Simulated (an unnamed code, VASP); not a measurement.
# NiSe (Sederholmite) in two plane-wave programs

Wanted: the spread between two codes on one cell, functional and k mesh. The cell is taken from a series of runs on this material, whose earlier steps may have relaxed, scaled, displaced or heated it; both programs get it as it stands.

Program: the unnamed code. Level of theory: plane waves, with VASP 6.6.1 beside it; PBE. Results are calculated unless marked as measured.

### Step 1. Set-up

It takes space group P6_3/mmc (No. 194, hexagonal). Conventional cell: a = 3.661 Å, b = 3.661 Å, c = 5.356 Å, α = 90.00°, β = 90.00°, γ = 120.00°. Nearest to Ni lie 6 Se at 2.50 Å and 2 Ni at 2.68 Å. Se has 6 Ni at 2.50 Å nearest. Farther neighbours and most contacts between anions are not listed.

### Step 2. The unnamed code: relaxation of cell and atoms, PBE

The unnamed code runs on its default PAW (the set named soft_2) files.

The relaxed volume is the usual yardstick between codes: in a stiff, nearly cubic crystal its relative difference is about their pressure difference at one cell divided by the bulk modulus.

Input file input.yaml:

```yaml
crystal:
  lattice:
    - [3.6613, 0.0, 0.0]
    - [-1.83065, 3.1707788109, 0.0]
    - [0.0, 0.0, 5.3562]
  atoms:
    - { symbol: Ni, position: [0.0, 0.0, 0.0] }
    - { symbol: Ni, position: [0.0, 0.0, 0.5] }
    - { symbol: Se, position: [0.3333333333, 0.6666666667, 0.25] }
    - { symbol: Se, position: [0.6666666667, 0.3333333333, 0.75] }
kpoints:
  mp_grid: { grid: [12, 12, 8] }
hamiltonian:
  xc: pbe
scf:
  occupations: { method: gaussian, width: 0.1 }
output:
  forces: true
  stress: true
  eigenvalues: true
relax:
  adjacent_minimum: "off"
  f_tol: 0.005
  max_steps: 60
  cell: { stress_tol: 0.03 }
```

Started as:

```
dft run input.yaml --threads 4 --pin off --max-ram 8192MiB --backend cpu --events-out ev --progress --plain --runs-dir out
```

Numbers of over 12 decimals in the logs are rounded to 6 here.

The log of the run:

```text
Engine: dft, aarch64-unknown-linux-gnu
Pseudopotentials: kind: paw
Pseudopotential: Ni, paw, valence charge 18, recommended cutoff 420 eV (normal), Ni.paw
Pseudopotential: Se, paw, valence charge 16, recommended cutoff 420 eV (normal), Se.paw
Functional definition: PBE
  parameter kappa = 0.804
  parameter beta = 0.066725
  exchange = pbe_x(kappa = kappa, mu = beta*pi^2/3)
  correlation = pbe_c(beta = beta)
Crystal: 4 atoms, lattice volume = 62.181 Å³
Basis set: ecut = 420 eV, 1193 PW (Γ), exchange–correlation on 50×50×72 points (8 copies of the dense FFT grid, shifted against one another)
Bands: 41, of which v1, the nominal top of the filled ones, is band 34 counted from 1 (33 counted from 0)
Symmetry: 24 space group operations
Space group: P63/mmc (ITA 194), of the structure as read, at distance tolerance 4.0e-5 Å
k-points: 95 of 1152
Non-local potential: Ni, projectors of the file, l = 0: 3, l = 1: 2, l = 2: 3, l = 3: 1
Non-local potential: Se, projectors of the file, l = 0: 2, l = 1: 2, l = 2: 3, l = 3: 1
PAW form: soft (Blöchl's): semilocal exchange-correlation on the pseudo side does not see the compensation charge
PAW one-centre angular grid: Ni, 590 points (default); XC on 64 Gauss nodes
PAW one-centre angular grid: Se, 590 points (default); XC on 64 Gauss nodes
Initial density: superposition of atomic densities (neutral atoms: chi_scale 0, normalization atom), corrected by the library's trained network
Initial wavefunctions: pseudopotential atomic-orbital guess
Functional: x = pbe(κ = 0.804, μ = 0.219515), c = pbe(β = 0.066725)
SCF iter   1: F=—  HF=-22618.518360 eV  |F-HF|=—  |Δ(HF+E_count)|=         —  Δρ=2.78e-3  dr2=2.35e-3  ethr=1.77e-3  ⟨swp⟩=5.2  Hψ=13339  notcnv=0  defer=35
preconditioner: auto → LDOS  [metal: Δε(μ)=0.007 eV  Ē_g=8.818 eV  σ=0.100 eV  W_gap=0.04  n_scr=22 (ndim 8)  ℏωp=26.6 eV  f_vac=0.021  D(μ)=2.97/eV (n_scr^D=22)  β→1.0]
SCF iter   2: F=—  HF=-22618.519050 eV  |F-HF|=—  |Δ(HF+E_count)|=   6.90e-4  Δρ=1.40e-3  dr2=5.17e-4  ethr=3.45e-6  ⟨swp⟩=2.0  Hψ=7860  notcnv=0  defer=37
SCF iter   3: F=—  HF=-22618.518962 eV  |F-HF|=—  |Δ(HF+E_count)|=   8.75e-5  Δρ=6.32e-4  dr2=1.35e-4  ethr=7.60e-7  ⟨swp⟩=2.1  Hψ=6772  notcnv=0  defer=37
SCF iter   4: F=—  HF=-22618.518935 eV  |F-HF|=—  |Δ(HF+E_count)|=   2.74e-5  Δρ=7.33e-5  dr2=1.17e-6  ethr=1.99e-7  ⟨swp⟩=2.0  Hψ=4855  notcnv=0  defer=37
SCF iter   5: F=—  HF=-22618.518864 eV  |F-HF|=—  |Δ(HF+E_count)|=   7.08e-5  Δρ=6.86e-5  dr2=2.14e-6  ethr=1.72e-9  ⟨swp⟩=2.1  Hψ=6879  notcnv=0  defer=37
SCF iter   6: F=—  HF=-22618.518864 eV  |F-HF|=—  |Δ(HF+E_count)|=   1.13e-7  Δρ=4.40e-5  dr2=7.83e-7  ethr=1.72e-9  ⟨swp⟩=1.0  Hψ=3726  notcnv=0  defer=37
SCF iter   7: F=-22618.518864 eV  HF=-22618.518864 eV  |F-HF|=1.02e-8  |Δ(HF+E_count)|=   1.00e-7  Δρ=5.49e-6  dr2=1.02e-8  ethr=1.47e-10  ⟨swp⟩=6.8  Hψ=17667  notcnv=0
SCF 1 converged in 7 iterations: F = -22618.518864 eV  dr2 = 1.02e-8
  greatest PAW one-centre occupation: 1.001 electrons in one spin orbital (limit 2), on the Ni atom at site 0 (counted from 0), in its partial waves of l = 1
relax step   1: F+E_penalty+E_count = -22618.51886351 eV  Δ(F+E_penalty+E_count) = +0.000e0 eV  max|allowed force component| = 3.585e-17 eV/Å  Δτ_max = 0.0000 Å  P = -0.284 GPa  Ω = 62.181 Å³  (7 SCF iters, dr2 threshold 1.00e-7 eV, accepted)
[...]
relax step   3: F+E_penalty+E_count = -22618.53459757 eV  Δ(F+E_penalty+E_count) = -2.263e-3 eV  max|allowed force component| = 4.163e-17 eV/Å  Δτ_max = 0.0000 Å  P = +0.046 GPa  Ω = 61.909 Å³  energy of the carried Pulay correction = +7.934e-5 eV  (6 SCF iters, dr2 threshold 4.00e-7 eV, accepted)
[...]
relax step   4: F+E_penalty+E_count = -22618.53461910 eV  Δ(F+E_penalty+E_count) = -2.153e-5 eV  max|allowed force component| = 3.412e-17 eV/Å  Δτ_max = 0.0000 Å  P = -0.003 GPa  Ω = 61.936 Å³  energy of the carried Pulay correction = +7.280e-5 eV  (5 SCF iters, dr2 threshold 4.45e-8 eV, accepted)
[...]
relax step   5: F+E_penalty+E_count = -22618.53448565 eV  Δ(F+E_penalty+E_count) = +1.334e-4 eV  max|allowed force component| = 4.568e-17 eV/Å  Δτ_max = 0.0000 Å  P = -0.000 GPa  Ω = 61.936 Å³  stress off target by 1.32e-2 GPa  SCF on the basis re-selected at this cell (its energy is not comparable with the rows above)  (8 SCF iters)
basis re-selected at this cell: Δ(F+E_penalty+E_count) = +1.334e-4 eV, ΔP = +0.003 GPa vs the last step (what re-selecting the basis moved, of the pressure what is left beyond the Pulay correction that the steps carried, after the strain that the cell walked since its last selection, with what the two solves' SCF thresholds leave and, on support functions, any second-order correction that the steps lacked; it is no m [...]
SCF converged after 8 iterations
Free energy (F): -22618.534486 eV
Harris-Foulkes:  -22618.534486 eV  (|F-HF|=3.64e-12)
Internal energy: -22618.519445 eV  (E = F + TS)
E sigma→0 (E₀):  -22618.526966 eV
Entropy (-TS):   -0.015040 eV (-3.760 meV/atom)
Fermi energy:    14.124240 eV
--- Per-component energies (eV) ---
  E_band       = -1320.409876
  E_kinetic    = 804.089166
  E_local      = -12142.793942  (includes V_loc(G=0)·N_el)
  E_nonlocal   = 97.321372
  E_hartree    = 5486.649406
  E_xc         = -376.824062
  E_vxc        = -413.701746  (∫ρ·V_xc dr)
  E_paw        = -7096.327242  (= ΣΔE_a)
  E_vpaw       = -638.623449  (= ΣTr[D̂ρ^β])
  E_aug_tail   = -0.000141  (compensation charges beyond the density's cutoff)
  E_ewald      = -9390.634002
  E_smearing   = -0.015040  (= −TS)
  E_closure    = -0.000000  (closes the sum)
  Σ components = -22618.534486   (vs F -22618.534486, Δ=0.00e0)
--- Forces (eV/Å), atoms counted from 1 ---
  atom   1  Ni     0.00000000    -0.00000000     0.00000000
  atom   2  Ni    -0.00000000    -0.00000000     0.00000000
  atom   3  Se    -0.00000000     0.00000000    -0.00000000
  atom   4  Se    -0.00000000    -0.00000000     0.00000000
  max |Σ_I F_I| component: 1.85e-17 eV/Å
--- Stress (GPa, compression-positive) ---
       -0.006830       0.000000      -0.000000
        0.000000      -0.006830      -0.000000
       -0.000000      -0.000000       0.013189
  P = ⅓ Tr σ = -0.0002 GPa (-0.002 kbar)
--- Band table (eV; the first three rows and the last of 95) ---
  k-point 0: bands = [... 30 lower, 12.9333, 12.9333, 14.0364, 14.2743, 15.5907, 15.5907, 16.9103, 17.3571, ... 3 higher]
  k-point 1: bands = [... 30 lower, 13.2610, 13.2610, 13.8290, 13.8832, 15.5483, 15.5483, 17.0962, 17.7309, ... 3 higher]
  k-point 2: bands = [... 30 lower, 12.9760, 13.5111, 13.8144, 13.8144, 15.4150, 15.4150, 17.5691, 18.3962, ... 3 higher]
  k-point 94: bands = [... 30 lower, 12.8135, 12.8135, 12.9693, 12.9693, 15.7619, 15.7619, 19.9061, 19.9061, ... 3 higher]
--- Relaxed structure (4 steps of the walk, 4 accepted, 1 SCFs on fresh bases) ---
  F+E_penalty+E_count = -22618.53448565 eV   max|allowed force component| = 4.568e-17 eV/Å   (the final SCF, on the basis selected at the relaxed cell)
  cell:  # Å, volume = 61.9364 Å³
    - [3.701476, 0, 0]
    - [-1.850738, 3.205572, 0]
    - [0, 0, 5.219943]
  atoms:
    - { symbol: Ni, position: [0, 0, 0] }
    - { symbol: Ni, position: [0, 0, 0.5] }
    - { symbol: Se, position: [0.333333, 0.666667, 0.25] }
    - { symbol: Se, position: [0.666667, 0.333333, 0.75] }
```

It took 32 s on 4 threads of Arm Neoverse N1, shared host; peak memory 0.51 GiB.

### Step 3. VASP: relaxation of cell and atoms, PBE

The same cell, functional, mesh and smearing now go to VASP, with its own data sets.

Lines of VASP's logs that name or quote its potential files are left out.

Input file INCAR:

```
SYSTEM = NiSe
PREC = Accurate
ENCUT = 600
EDIFF = 1E-07
NELM = 120
ISMEAR = 0
SIGMA = 0.1
LREAL = .FALSE.
ALGO = Normal
GGA = PE
NBANDS = 22
LASPH = .TRUE.
LORBIT = 11
LWAVE = .FALSE.
LCHARG = .FALSE.
ISIF = 3
IBRION = 2
NSW = 80
EDIFFG = -0.005
GGA_COMPAT = .FALSE.
NELMIN = 4
KPAR = 2
```

Input file POSCAR:

```
NiSe
1.0
    3.6613000000      0.0000000000      0.0000000000
   -1.8306500000      3.1707790000      0.0000000000
    0.0000000000      0.0000000000      5.3562000000
Ni Se
2 2
Direct
    0.0000000000      0.0000000000      0.0000000000
    0.0000000000      0.0000000000      0.5000000000
    0.3333333859      0.6666667718      0.2500000000
    0.6666666141      0.3333332282      0.7500000000
```

Input file KPOINTS:

```
Automatic mesh
0
Gamma
12 12 8
0 0 0
```

The projector-augmented-wave data sets are Ni and Se (PBE family, release 64).

Started as:

```
mpirun -np 2 vasp_std
```

The log of the run:

```text
[banner, memory and clock lines left out]
running    2 mpi-ranks, on    1 nodes
 distrk:  each k-point on    1 cores,    2 groups
 distr:  one band on    1 cores,    1 groups

 POSCAR found type information on POSCAR NiSe
 POSCAR found :  2 types and       4 ions
 LDA part: xc-table for (Slater+PW92), standard interpolation
 POSCAR, INCAR and KPOINTS ok, starting setup
 FFT: planning ... GRIDC
 FFT: planning ... GRID_SOFT
 FFT: planning ... GRID
 WAVECAR not read
 entering main loop
       N       E                     dE             d eps       ncg     rms          rms(c)
DAV:   1     0.222094704414E+03    0.22209E+03   -0.15655E+04  4180   0.180E+03
DAV:   2    -0.175816898664E+01   -0.22385E+03   -0.21320E+03  4264   0.348E+02
DAV:   3    -0.197445077005E+02   -0.17986E+02   -0.17101E+02  5044   0.110E+02
DAV:   4    -0.202851934073E+02   -0.54069E+00   -0.53855E+00  4780   0.186E+01
DAV:   5    -0.202984835862E+02   -0.13290E-01   -0.13287E-01  5546   0.296E+00    0.136E+01
DAV:   6    -0.222081707912E+02   -0.19097E+01   -0.23441E+01  4886   0.880E+01    0.176E+01
DAV:   7    -0.188674400666E+02    0.33407E+01   -0.82276E+00  4738   0.674E+01    0.402E+00
DAV:   8    -0.189403617593E+02   -0.72922E-01   -0.10239E+00  5062   0.710E+00    0.183E+00
DAV:   9    -0.189141109881E+02    0.26251E-01   -0.59655E-02  5486   0.439E+00    0.434E-01
DAV:  10    -0.189128227925E+02    0.12882E-02   -0.66592E-03  5462   0.556E-01    0.186E-01
DAV:  11    -0.189126609456E+02    0.16185E-03   -0.12147E-03  6432   0.353E-01    0.295E-02
DAV:  12    -0.189126854781E+02   -0.24532E-04   -0.99831E-05  4698   0.963E-02    0.283E-02
DAV:  13    -0.189126772144E+02    0.82636E-05   -0.15987E-05  5946   0.727E-02    0.647E-03
DAV:  14    -0.189126776934E+02   -0.47901E-06   -0.35112E-06  4642   0.135E-02    0.134E-03
DAV:  15    -0.189126777975E+02   -0.10402E-06   -0.50789E-08  3332   0.234E-03    0.468E-04
DAV:  16    -0.189126777835E+02    0.13920E-07   -0.27754E-08  2468   0.200E-03
   1 F= -.18912678E+02 E0= -.18905265E+02  d E =-.189127E+02
[...]
2 F= -.18922370E+02 E0= -.18915030E+02  d E =-.969209E-02
[...]
3 F= -.18927465E+02 E0= -.18919982E+02  d E =-.147868E-01
[...]
4 F= -.18927479E+02 E0= -.18919975E+02  d E =-.148012E-01
[...]
5 F= -.18927463E+02 E0= -.18919911E+02  d E =0.156959E-04
 trial-energy change:    0.000016  1 .order    0.000011   -0.000941    0.000962
 step:   0.6273(harm=  0.6321)  dis= 0.00000  next Energy=   -18.927709 (dE=-0.230E-03)
 bond charge predicted
       N       E                     dE             d eps       ncg     rms          rms(c)
DAV:   1    -0.189325875299E+02   -0.51242E-02   -0.56478E-02  4516   0.350E+00    0.626E-01
DAV:   2    -0.189379100716E+02   -0.53225E-02   -0.64601E-02  4618   0.507E+00    0.810E-01
DAV:   3    -0.189279258662E+02    0.99842E-02   -0.25360E-02  4640   0.341E+00    0.123E-01
DAV:   4    -0.189277448593E+02    0.18101E-03   -0.14769E-03  4342   0.265E-01    0.496E-02
DAV:   5    -0.189277161418E+02    0.28717E-04   -0.56982E-05  5782   0.139E-01    0.169E-02
DAV:   6    -0.189277144659E+02    0.16759E-05   -0.18666E-05  4382   0.340E-02    0.575E-03
DAV:   7    -0.189277142618E+02    0.20413E-06   -0.95300E-07  5078   0.103E-02    0.326E-03
DAV:   8    -0.189277140357E+02    0.22608E-06   -0.13569E-07  2938   0.444E-03    0.104E-03
DAV:   9    -0.189277139545E+02    0.81222E-07   -0.44020E-08  2228   0.227E-03
   6 F= -.18927714E+02 E0= -.18920187E+02  d E =-.234941E-03
 curvature:  -0.34 expect dE=-0.219E-06 dE for cont linesearch -0.687E-07
 trial: gam=-0.02140 g(F)=  0.126E-41 g(S)=  0.651E-06 ort = 0.126E-04 (trialstep = 0.115E+01)
 search vector abs. value=  0.468E-06
 reached required accuracy - stopping structural energy minimisation
```

OUTCAR, selected parts (step 3):

```text
ion  position               nearest neighbor table
   1  0.000  0.000  0.000-   3 2.50   4 2.50   4 2.50   3 2.50   4 2.50   3 2.50   2 2.68   2 2.68

  LATTYP: Found a hexagonal cell.
 ALAT       =     3.6613000000
 C/A-ratio  =     1.4629230055

 Subroutine GETGRP returns: Found 24 space group operations
 (whereof 12 operations were pure point group operations)

The static configuration has the point symmetry D_3d.
 The point group associated with its full space group is D_6h.

 Found     95 irreducible k-points:

   k-points           NKPTS =     95   k-points in BZ     NKDIM =     95   number of bands    NBANDS=     22

   dimension x,y,z NGX =    30 NGY =   30 NGZ =   48
   dimension x,y,z NGXF=    60 NGYF=   60 NGZF=   96

   ENCUT  =  600.0 eV  44.10 Ry    6.64 a.u.   7.31  7.31 10.70*2*pi/ulx,y,z

   NELECT =      32.0000    total number of electrons

 k-points in reciprocal lattice and weights: Automatic mesh
   0.00000000  0.00000000  0.00000000       0.001
   0.08333333  0.00000000  0.00000000       0.005
   0.16666667  0.00000000  0.00000000       0.005
   0.25000000  0.00000000  0.00000000       0.005
   0.33333333 -0.00000000  0.00000000       0.005
   0.41666667  0.00000000  0.00000000       0.005
   0.50000000  0.00000000  0.00000000       0.003
   0.08333333  0.08333333  0.00000000       0.005
   0.16666667  0.08333333  0.00000000       0.010
[...]
0.33333333  0.25000000  0.50000000       0.010
   0.33333333  0.33333333  0.50000000       0.002

 average (electrostatic) potential at core
       1 -84.0658       2 -84.0658       3 -51.9902       4 -51.9902

 E-fermi :   7.3191

 k-point     1 :       0.0000    0.0000    0.0000
  band No.  band energies     occupation
    ...
     11       5.9405      2.00000
     12       5.9405      2.00000
     13       6.1224      2.00000
     14       6.1224      2.00000
     15       7.2181      1.84691
     16       7.4850      0.01898
     17       8.7775      0.00000
     18       8.7775      0.00000
     19      10.1331      0.00000
     20      10.5841      0.00000
    ...

 k-point     2 :       0.0833    0.0000    0.0000
  band No.  band energies     occupation
    ...
     11       5.7612      2.00000
     12       6.0068      2.00000
     13       6.1024      2.00000
     14       6.1213      2.00000
     15       7.1952      1.92027
     16       7.6370      0.00001
     17       8.3551      0.00000
     18       8.7521      0.00000
     19      10.7262      0.00000
     20      11.1210      0.00000
    ...

 k-point     3 :       0.1667    0.0000    0.0000
  band No.  band energies     occupation
    ...
     11       5.6277      2.00000
     12       6.0447      2.00000
     13       6.0688      2.00000
     14       6.1188      2.00000
     15       7.1154      1.99603
     16       7.7076      0.00000
     17       7.9233      0.00000
     18       8.7463      0.00000
     19      11.4750      0.00000
     20      12.1778      0.00000
    ...

  Total        0.0017173      0.0017173      0.0069327      0.0000000     -0.0000000      0.0000000
  in kB        0.0443816      0.0443816      0.1791710      0.0000000     -0.0000000      0.0000000
  external PRESSURE =       0.0893114 kB  Pullay stress =       0.0000000 kB

  energy-cutoff  :      600.00
  volume of cell :       61.99
      direct lattice vectors                 reciprocal lattice vectors
     3.701993755  0.000000000  0.000000000     0.270124713  0.155956566  0.000000000
    -1.850996877  3.206020832 -0.000000000    -0.000000000  0.311913132  0.000000000
     0.000000000 -0.000000000  5.223312060    -0.000000000  0.000000000  0.191449408

 POSITION                                       TOTAL-FORCE (eV/Angst)
 -----------------------------------------------------------------------------------
      3.70199      0.00000      0.00000        -0.000000     -0.000000     -0.000000
      3.70199     -0.00000      2.61166        -0.000000     -0.000000     -0.000000
     -0.00000      2.13735      1.30583        -0.000000      0.000000     -0.000000
      1.85100      1.06867      3.91748         0.000000      0.000000      0.000000
 -----------------------------------------------------------------------------------
    total drift:                                0.000000      0.000000      0.000000

  FREE ENERGIE OF THE ION-ELECTRON SYSTEM (eV)
  ---------------------------------------------------
  free  energy   TOTEN  =       -18.9277139545 eV

  energy  without entropy=      -18.9126598924  energy(sigma->0) =      -18.92018692

 reached required accuracy - stopping structural energy minimisation

 total charge
# of ion       s       p       d       tot
------------------------------------------
    1        0.387   0.417   8.433   9.236
    2        0.387   0.417   8.433   9.236
    3        1.479   2.239   0.078   3.796
    4        1.479   2.239   0.078   3.796
--------------------------------------------------
tot          3.731   5.312  17.021  26.064

[... 3 further parts left out ...]
```

CONTCAR:

```
NiSe
   1.00000000000000
     3.7019937545602515    0.0000000000000000    0.0000000000000000
    -1.8509968772801257    3.2060208315440568   -0.0000000000000000
     0.0000000000000000   -0.0000000000000000    5.2233120603399579
  Ni              Se
     2     2
Direct
     1.0000000000000000    0.0000000000000000    0.0000000000000000
     1.0000000000000000    0.0000000000000000    0.5000000000000000
     0.3333333858999978    0.6666667718000028    0.2500000000000000
     0.6666666141000022    0.3333332281999972    0.7500000000000000
```

This run has no spin polarisation, so a moment on Ni, if there is one, isn't seen.

### Step 4. Differences

Known differences besides the potentials themselves: the data sets hold 68 valence electrons in the unnamed code (on its default PAW (the set named soft_2) files) and 32 in VASP; the cutoff is 420 eV in the unnamed code and 600 eV in VASP; the unnamed code adds a Pulay correction to the stress that steers its cell, VASP none. Total energies have different zeros and are not compared.

Both answers:

```csv
quantity,unnamed code,VASP,difference
volume (Å³),61.94,61.99,-0.09 %
"edge a after relaxation, in the typed setting (Å)",3.701,3.702,-0.01 %
"edge c after relaxation, in the typed setting (Å)",5.220,5.223,-0.07 %
```

### Step 5. What came out

```json
{"difference in volume (relaxation of cell and atoms, PBE)": "-0.092 %"}
```

**Reading.** The difference in volume is -0.092 % (relaxation of cell and atoms, PBE), within the 1.2 % picked in this series as the mark of a large difference, as far as the stopping tolerances let one tell. The data sets hold unlike numbers of valence electrons (68 in the unnamed code and 32 in VASP), so part of the differences may come from the potentials. 1 further pair of this series is not shown here. Such differences can come from data sets, numerical settings and the points named under the comparisons, not from the functional's error against experiment.

[Lines on the potential files, build, host, timing and source positions are cut from VASP's logs without a mark.]

[Logs are printed without paths, hosts, clocks, repeated set-up lines and the standing remarks that a program may print on its own settings, such as how far it seeks lower states.]

[Hosts, paths, dates, database ids (printed as entryN), source tags and the programs' standing remarks are cut or masked in the printed files.]

[VASP runs that did not converge can be left out without a line of their own.]
